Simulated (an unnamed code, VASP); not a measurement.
**HfO2 in two plane-wave programs**

Aim: how closely do two programs agree when they are given the same cell, functional and k mesh? The cell is taken from a series of runs on this material, whose earlier steps may have relaxed or scaled it; both programs get it as it stands.

Method: plane waves, with VASP 6.6.1 beside it; single point at LDA and single point at LDA, spin-orbit coupling, in the unnamed code.

## 1. The starting structure

It takes space group Fm-3m (No. 225, cubic). Conventional cell: a = 5.115 Å, b = 5.115 Å, c = 5.115 Å, α = 90.00°, β = 90.00°, γ = 90.00°. Hf has 8 O at 2.21 Å nearest. O has 4 Hf at 2.21 Å nearest. Farther neighbours and most contacts between anions are not listed.

## 2. VASP: single point, LDA

With cell and atoms fixed, the geometry can't cause a difference; cores, projectors, grids and the points listed under the comparison can.

Lines of VASP's logs that name or quote its potential files are left out.

Contents of INCAR:

```
SYSTEM = HfO2
PREC = Accurate
ENCUT = 520
EDIFF = 1E-06
NELM = 100
ISMEAR = 0
SIGMA = 0.02
LREAL = .FALSE.
ALGO = Normal
GGA = PW92
NBANDS = 17
LASPH = .TRUE.
LORBIT = 11
LWAVE = .FALSE.
LCHARG = .FALSE.
KPAR = 2
ISIF = 2
```

Contents of POSCAR:

```
HfO2
1.0
    0.0000000000      2.5575000000      2.5575000000
    2.5575000000      0.0000000000      2.5575000000
    2.5575000000      2.5575000000      0.0000000000
Hf O
1 2
Direct
    0.0000000000      0.0000000000      0.0000000000
    0.2500000000      0.2500000000      0.2500000000
    0.7500000000      0.7500000000      0.7500000000
```

Contents of KPOINTS:

```
Automatic mesh
0
Gamma
10 10 10
0 0 0
```

The projector-augmented-wave data sets are Hf_pv and O (LDA family, release 64).

Run with:

```console
$ mpirun -np 2 vasp_std
```

Numbers of over 12 decimals in the logs are rounded to 6 here.

Output:

```text
[banner, memory and clock lines left out]
running    2 mpi-ranks, on    1 nodes
 distrk:  each k-point on    1 cores,    2 groups
 distr:  one band on    1 cores,    1 groups

 POSCAR found type information on POSCAR HfO
 POSCAR found :  2 types and       3 ions
|                                                                             |
|               ----> ADVICE to this user running VASP <----                  |
|                                                                             |
|     You enforced a specific xc type in the INCAR file but a different       |
|     [... a line on the potential file left out ...]
|     I HOPE YOU KNOW WHAT YOU ARE DOING!                                     |
|                                                                             |

 LDA part: xc-table for (Slater(with rela. corr.)+PW92), standard interpolation
 POSCAR, INCAR and KPOINTS ok, starting setup
 FFT: planning ... GRIDC
 FFT: planning ... GRID_SOFT
 FFT: planning ... GRID
 WAVECAR not read
 entering main loop
       N       E                     dE             d eps       ncg     rms          rms(c)
DAV:   1     0.909673792958E+02    0.90967E+02   -0.12701E+04  1598   0.127E+03
DAV:   2    -0.349012676622E+02   -0.12587E+03   -0.12308E+03  2109   0.298E+02
DAV:   3    -0.386226356427E+02   -0.37214E+01   -0.37117E+01  1827   0.470E+01
DAV:   4    -0.386434986333E+02   -0.20863E-01   -0.20860E-01  2101   0.396E+00
DAV:   5    -0.386436390776E+02   -0.14044E-03   -0.14044E-03  1914   0.292E-01    0.467E+01
DAV:   6    -0.331803211534E+02    0.54633E+01   -0.23536E+01  1662   0.334E+01    0.416E+01
DAV:   7    -0.330024453491E+02    0.17788E+00   -0.84845E-01  1819   0.747E+00    0.291E+01
DAV:   8    -0.329451292945E+02    0.57316E-01   -0.35095E-01  1628   0.530E+00    0.884E+00
DAV:   9    -0.329209984545E+02    0.24131E-01   -0.64272E-02  1648   0.221E+00    0.245E+00
DAV:  10    -0.329206956054E+02    0.30285E-03   -0.26692E-03  2040   0.387E-01    0.744E-02
DAV:  11    -0.329206774210E+02    0.18184E-04   -0.14335E-04  1779   0.934E-02    0.750E-02
DAV:  12    -0.329206784340E+02   -0.10130E-05   -0.94282E-06  2100   0.232E-02    0.280E-02
DAV:  13    -0.329206784582E+02   -0.24261E-07   -0.21230E-07   960   0.432E-03
   1 F= -.32920678E+02 E0= -.32920678E+02  d E =-.754876E-28
```

Hardware: 2 MPI ranks of AMD EPYC 7R13 (Zen 3), shared host.

From OUTCAR (step 2):

```text
ion  position               nearest neighbor table
   1  0.000  0.000  0.000-   3 2.21   3 2.21   3 2.21   2 2.21   3 2.21   2 2.21   2 2.21   2 2.21

  LATTYP: Found a face centered cubic cell.
 ALAT       =     5.1150000000

 Subroutine GETGRP returns: Found 48 space group operations
 (whereof 48 operations were pure point group operations)

The static configuration has the point symmetry O_h .

 Found     47 irreducible k-points:

   k-points           NKPTS =     47   k-points in BZ     NKDIM =     47   number of bands    NBANDS=     17

   dimension x,y,z NGX =    28 NGY =   28 NGZ =   28
   dimension x,y,z NGXF=    56 NGYF=   56 NGZF=   56

   ENCUT  =  520.0 eV  38.22 Ry    6.18 a.u.   6.72  6.72  6.72*2*pi/ulx,y,z

   NELECT =      22.0000    total number of electrons

 k-points in reciprocal lattice and weights: Automatic mesh
   0.00000000  0.00000000  0.00000000       0.001
   0.10000000  0.00000000  0.00000000       0.008
   0.20000000  0.00000000  0.00000000       0.008
   0.30000000  0.00000000  0.00000000       0.008
   0.40000000  0.00000000  0.00000000       0.008
   0.50000000  0.00000000  0.00000000       0.004
   0.10000000  0.10000000  0.00000000       0.006
   0.20000000  0.10000000  0.00000000       0.024
   0.30000000  0.10000000  0.00000000       0.024
[...]
-0.30000000  0.40000000  0.20000000       0.024
  -0.30000000  0.50000000  0.20000000       0.012

 average (electrostatic) potential at core
       1 -38.1107       2 -70.8670       3 -70.8670

 E-fermi :   3.9679

 k-point     1 :       0.0000    0.0000    0.0000
  band No.  band energies     occupation
    ...
      7      -1.4231      2.00000
      8      -1.4231      2.00000
      9       3.2212      2.00000
     10       3.2212      2.00000
     11       3.2212      2.00000
     12       7.4431      0.00000
     13       7.4431      0.00000
     14       9.3056      0.00000
     15      13.8548      0.00000
     16      13.8548      0.00000
    ...

 k-point     2 :       0.1000    0.0000    0.0000
  band No.  band energies     occupation
    ...
      7      -1.3277      2.00000
      8      -1.1575      2.00000
      9       2.9123      2.00000
     10       3.0297      2.00000
     11       3.0297      2.00000
     12       7.6374      0.00000
     13       7.6374      0.00000
     14       9.7202      0.00000
     15      13.3892      0.00000
     16      13.6830      0.00000
    ...

 k-point     3 :       0.2000    0.0000    0.0000
  band No.  band energies     occupation
    ...
      7      -1.0730      2.00000
      8      -0.4791      2.00000
      9       2.2267      2.00000
     10       2.6219      2.00000
     11       2.6219      2.00000
     12       8.0092      0.00000
     13       8.0092      0.00000
     14      10.4622      0.00000
     15      12.6590      0.00000
     16      13.3155      0.00000
    ...

  Total       -4.0817422     -4.0817422     -4.0817422     -0.0000000      0.0000000      0.0000000
  in kB     -195.4696050   -195.4696050   -195.4696050     -0.0000000      0.0000000      0.0000000
  external PRESSURE =    -195.4696050 kB  Pullay stress =       0.0000000 kB

  energy-cutoff  :      520.00
  volume of cell :       33.46
      direct lattice vectors                 reciprocal lattice vectors
     0.000000000  2.557500000  2.557500000    -0.195503421  0.195503421  0.195503421
     2.557500000  0.000000000  2.557500000     0.195503421 -0.195503421  0.195503421
     2.557500000  2.557500000  0.000000000     0.195503421  0.195503421 -0.195503421

 POSITION                                       TOTAL-FORCE (eV/Angst)
 -----------------------------------------------------------------------------------
      0.00000      0.00000      0.00000        -0.000000     -0.000000     -0.000000
      1.27875      1.27875      1.27875        -0.000000     -0.000000     -0.000000
      3.83625      3.83625      3.83625         0.000000      0.000000      0.000000
 -----------------------------------------------------------------------------------
    total drift:                                0.000000      0.000000      0.000000

  FREE ENERGIE OF THE ION-ELECTRON SYSTEM (eV)
  ---------------------------------------------------
  free  energy   TOTEN  =       -32.9206784582 eV

  energy  without entropy=      -32.9206784582  energy(sigma->0) =      -32.92067846

 total charge
# of ion       s       p       d       tot
------------------------------------------
    1        0.290   6.553   1.352   8.196
    2        1.548   3.512   0.000   5.060
    3        1.548   3.512   0.000   5.060
--------------------------------------------------
tot          3.386  13.578   1.352  18.317

[... 3 further parts left out ...]
```

The gap is read on the k-mesh alone, so it is an upper bound where the band edges lie off the mesh. Harder data sets than Hf_pv exist (the GW ones), and pressures, volumes and forces can shift noticeably with them.

## 3. The unnamed code: single point, LDA

The unnamed code runs on its default PAW (the set named soft_2) files.

The same cell, functional (in two slightly different forms), mesh and smearing now go to the unnamed code, which takes its cutoff from its data sets.

Contents of input.yaml:

```yaml
crystal:
  lattice:
    - [0.0, 2.5575, 2.5575]
    - [2.5575, 0.0, 2.5575]
    - [2.5575, 2.5575, 0.0]
  atoms:
    - { symbol: Hf, position: [0.0, 0.0, 0.0] }
    - { symbol: O, position: [0.25, 0.25, 0.25] }
    - { symbol: O, position: [0.75, 0.75, 0.75] }
hamiltonian:
  xc: lda
  pseudopotentials: { kind: paw }
kpoints:
  mp_grid: { grid: [10, 10, 10] }
scf:
  occupations: { method: gaussian, width: 0.02 }
  n_extra_bands: 4
output:
  forces: true
  stress: true
  eigenvalues: true
```

Run with:

```console
$ dft run input.yaml --threads 2 --pin off --max-ram 4608MiB --backend cpu --events-out ev --progress --plain --runs-dir out
```

Output:

```text
scf.n_extra_bands = 4 over 19 filled bands (N_el = 38.0): the run solves 23 bands
Engine: dft, x86_64-unknown-linux-gnu
Pseudopotentials: kind: paw
Pseudopotential: Hf, paw, valence charge 26, recommended cutoff 420 eV (normal), Hf.paw
Pseudopotential: O, paw, valence charge 6, recommended cutoff 420 eV (normal), O.paw
Functional definition: SPW92
  exchange = slater_x
  correlation = pw_c
Crystal: 3 atoms, lattice volume = 33.456 Å³
Basis set: ecut = 420 eV, 645 PW (Γ)
Bands: 23, of which v1, the nominal top of the filled ones, is band 19 counted from 1 (18 counted from 0)
Symmetry: 48 space group operations
Space group: Fm-3m (ITA 225), of the structure as read, at distance tolerance 3.2e-5 Å
k-points: 47 of 1000
Non-local potential: Hf, projectors of the file, l = 0: 3, l = 1: 2, l = 2: 2, l = 3: 3
Non-local potential: O, projectors of the file, l = 0: 2, l = 1: 2, l = 2: 1
PAW form: soft (Blöchl's): semilocal exchange-correlation on the pseudo side does not see the compensation charge
PAW frozen core: Hf, regenerated for the run's functional, and the local potential with it (the file was generated under x = pbe(κ = 0.804, μ = 0.219515), c = pbe(β = 0.066725))
PAW frozen core: O, regenerated for the run's functional, and the local potential with it (the file was generated under x = pbe(κ = 0.804, μ = 0.219515), c = pbe(β = 0.066725))
PAW one-centre angular grid: Hf, 590 points (default); XC on 64 Gauss nodes
PAW one-centre angular grid: O, 110 points (default); XC on 64 Gauss nodes
Initial density: superposition of atomic densities (neutral atoms: chi_scale 0, normalization atom), corrected by the library's trained network
Initial wavefunctions: pseudopotential atomic-orbital guess
Functional: x = slater, c = lda
SCF iter   1: F=—  HF=-16592.892580 eV  |F-HF|=—  |Δ(HF+E_count)|=         —  Δρ=1.87e-2  dr2=1.05e-1  ethr=1.77e-3  ⟨swp⟩=5.0  Hψ=4024  notcnv=0
preconditioner: auto → none  [insulator: Δε(μ)=3.268 eV  Ē_g=17.938 eV  σ=0.020 eV  W_gap=1.00  n_scr=14 (ndim 8)  ℏωp=38.5 eV  f_vac=0.066  D(μ)=0.00/eV (n_scr^D=0)  ε∞_Penn≈5.6]
SCF iter   2: F=—  HF=-16592.879849 eV  |F-HF|=—  |Δ(HF+E_count)|=   1.27e-2  Δρ=1.40e-2  dr2=4.93e-2  ethr=2.77e-4  ⟨swp⟩=2.0  Hψ=2341  notcnv=0
SCF iter   3: F=—  HF=-16592.866297 eV  |F-HF|=—  |Δ(HF+E_count)|=   1.36e-2  Δρ=2.36e-3  dr2=6.90e-4  ethr=1.30e-4  ⟨swp⟩=2.0  Hψ=1905  notcnv=0
SCF iter   4: F=—  HF=-16592.866114 eV  |F-HF|=—  |Δ(HF+E_count)|=   1.83e-4  Δρ=4.63e-4  dr2=2.61e-5  ethr=1.81e-6  ⟨swp⟩=2.8  Hψ=2120  notcnv=0
SCF iter   5: F=—  HF=-16592.866083 eV  |F-HF|=—  |Δ(HF+E_count)|=   3.04e-5  Δρ=1.16e-4  dr2=2.22e-6  ethr=6.86e-8  ⟨swp⟩=2.0  Hψ=1803  notcnv=0
SCF iter   6: F=—  HF=-16592.866083 eV  |F-HF|=—  |Δ(HF+E_count)|=   3.79e-7  Δρ=3.07e-5  dr2=3.14e-7  ethr=5.85e-9  ⟨swp⟩=2.0  Hψ=1963  notcnv=0
SCF iter   7: F=-16592.866083 eV  HF=-16592.866083 eV  |F-HF|=4.16e-9  |Δ(HF+E_count)|=   1.40e-7  Δρ=5.40e-6  dr2=6.72e-9  ethr=2.63e-10  ⟨swp⟩=4.4  Hψ=4013  notcnv=0
SCF 1 converged in 7 iterations: F = -16592.866083 eV  dr2 = 6.72e-9
  greatest PAW one-centre occupation: 0.999 electrons in one spin orbital (limit 2), on the Hf atom at site 0 (counted from 0), in its partial waves of l = 3
SCF converged after 7 iterations
Free energy (F): -16592.866083 eV
Harris-Foulkes:  -16592.866083 eV  (|F-HF|=4.16e-9)
Internal energy: -16592.866083 eV  (E = F + TS)
E sigma→0 (E₀):  -16592.866083 eV
Fermi energy:    16.873451 eV
--- Per-component energies (eV) ---
  E_band       = 17.734113
  E_kinetic    = 766.608782
  E_local      = -5825.096123  (includes V_loc(G=0)·N_el)
  E_nonlocal   = -1132.343868
  E_hartree    = 2657.129230
  E_xc         = -441.573207
  E_vxc        = -451.876772  (∫ρ·V_xc dr)
  E_paw        = -6978.139867  (= ΣΔE_a)
  E_vpaw       = 1346.173391  (= ΣTr[D̂ρ^β])
  E_aug_tail   = 0.005043  (compensation charges beyond the density's cutoff)
  E_ewald      = -5642.107159
  E_core_change = 2.651086  (= ΣΔE_core)
  E_smearing   = -0.000000  (= −TS)
  E_closure    = -0.000000  (closes the sum)
  Σ components = -16592.866083   (vs F -16592.866083, Δ=0.00e0)
--- Forces (eV/Å), atoms counted from 1 ---
  atom   1  Hf    -0.00000000     0.00000000     0.00000000
  atom   2  O      0.00000000    -0.00000000    -0.00000000
  atom   3  O     -0.00000000     0.00000000    -0.00000000
  max |Σ_I F_I| component: 2.31e-18 eV/Å
--- Stress (GPa, compression-positive) ---
      -16.546488       0.000000       0.000000
        0.000000     -16.546488       0.000000
       -0.000000       0.000000     -16.546488
  P = ⅓ Tr σ = -16.5465 GPa (-165.465 kbar)
--- Band table (eV; the first three rows and the last of 47) ---
  k-point 0: bands = [... 15 lower, 9.8335, 14.5082, 14.5082, 14.5082, 18.7493, 18.7493, 20.5270, 25.1617]
  k-point 1: bands = [... 15 lower, 10.1075, 14.1970, 14.3159, 14.3159, 18.9424, 18.9424, 20.9423, 24.6930]
  k-point 2: bands = [... 15 lower, 10.8023, 13.5015, 13.9048, 13.9048, 19.3116, 19.3116, 21.6954, 23.9522]
  k-point 46: bands = [... 15 lower, 12.2770, 12.8561, 13.6834, 14.9388, 19.4940, 20.0803, 21.7335, 22.1314]
```

The job ended after 0.73 s (2 threads of Intel Xeon 6975P-C (Granite Rapids), shared host; peak memory 0.37 GiB).

The run ends at a pressure of -16.55 GPa.

## 4. Differences

Known differences besides the PAW data sets themselves: the data sets hold 38 valence electrons in the unnamed code (default PAW (the set named soft_2) files) and 22 in VASP; the cutoff is 420 eV in the unnamed code and 520 eV in VASP; the unnamed code makes its cores anew for this functional, VASP keeps those of its LDA data sets. Total energies have different zeros and are not compared.

The two programs side by side:

```
              quantity  unnamed   VASP  difference
        pressure (GPa)  -16.55  -19.55       +3.00
gap on the k mesh (eV)   3.505   3.527      -0.022
```

The unnamed code's pressure holds a Pulay correction of 1.13 GPa; VASP's holds none.

## 5. Further runs

The difference is large enough to ask for its cause, so further runs change the set-up of one program at a time, as the table lists.

| run | difference in pressure (GPa) |
| --- | --- |
| as above | 3.0 |
| VASP with GGA = CA, the Perdew-Zunger form of LDA | 2.8 |
| VASP with the data sets Hf_sv_GW and O_GW, a cutoff of 670 eV and GGA = CA, the Perdew-Zunger form of LDA | 0.65 |
| VASP with the data sets Hf_pv and O_h, a cutoff of 1230 eV and GGA = CA, the Perdew-Zunger form of LDA | 3.0 |

[end of part 1 of 2]

[Lines on the potential files, build, host, timing and source positions are cut from VASP's logs without a mark.]

[Logs are printed without paths, hosts, clocks, repeated set-up lines and the standing remarks that a program may print on its own settings, such as how far it seeks lower states.]

[Hosts, paths, dates, database ids (printed as entryN), source tags and the programs' standing remarks are cut or masked in the printed files.]
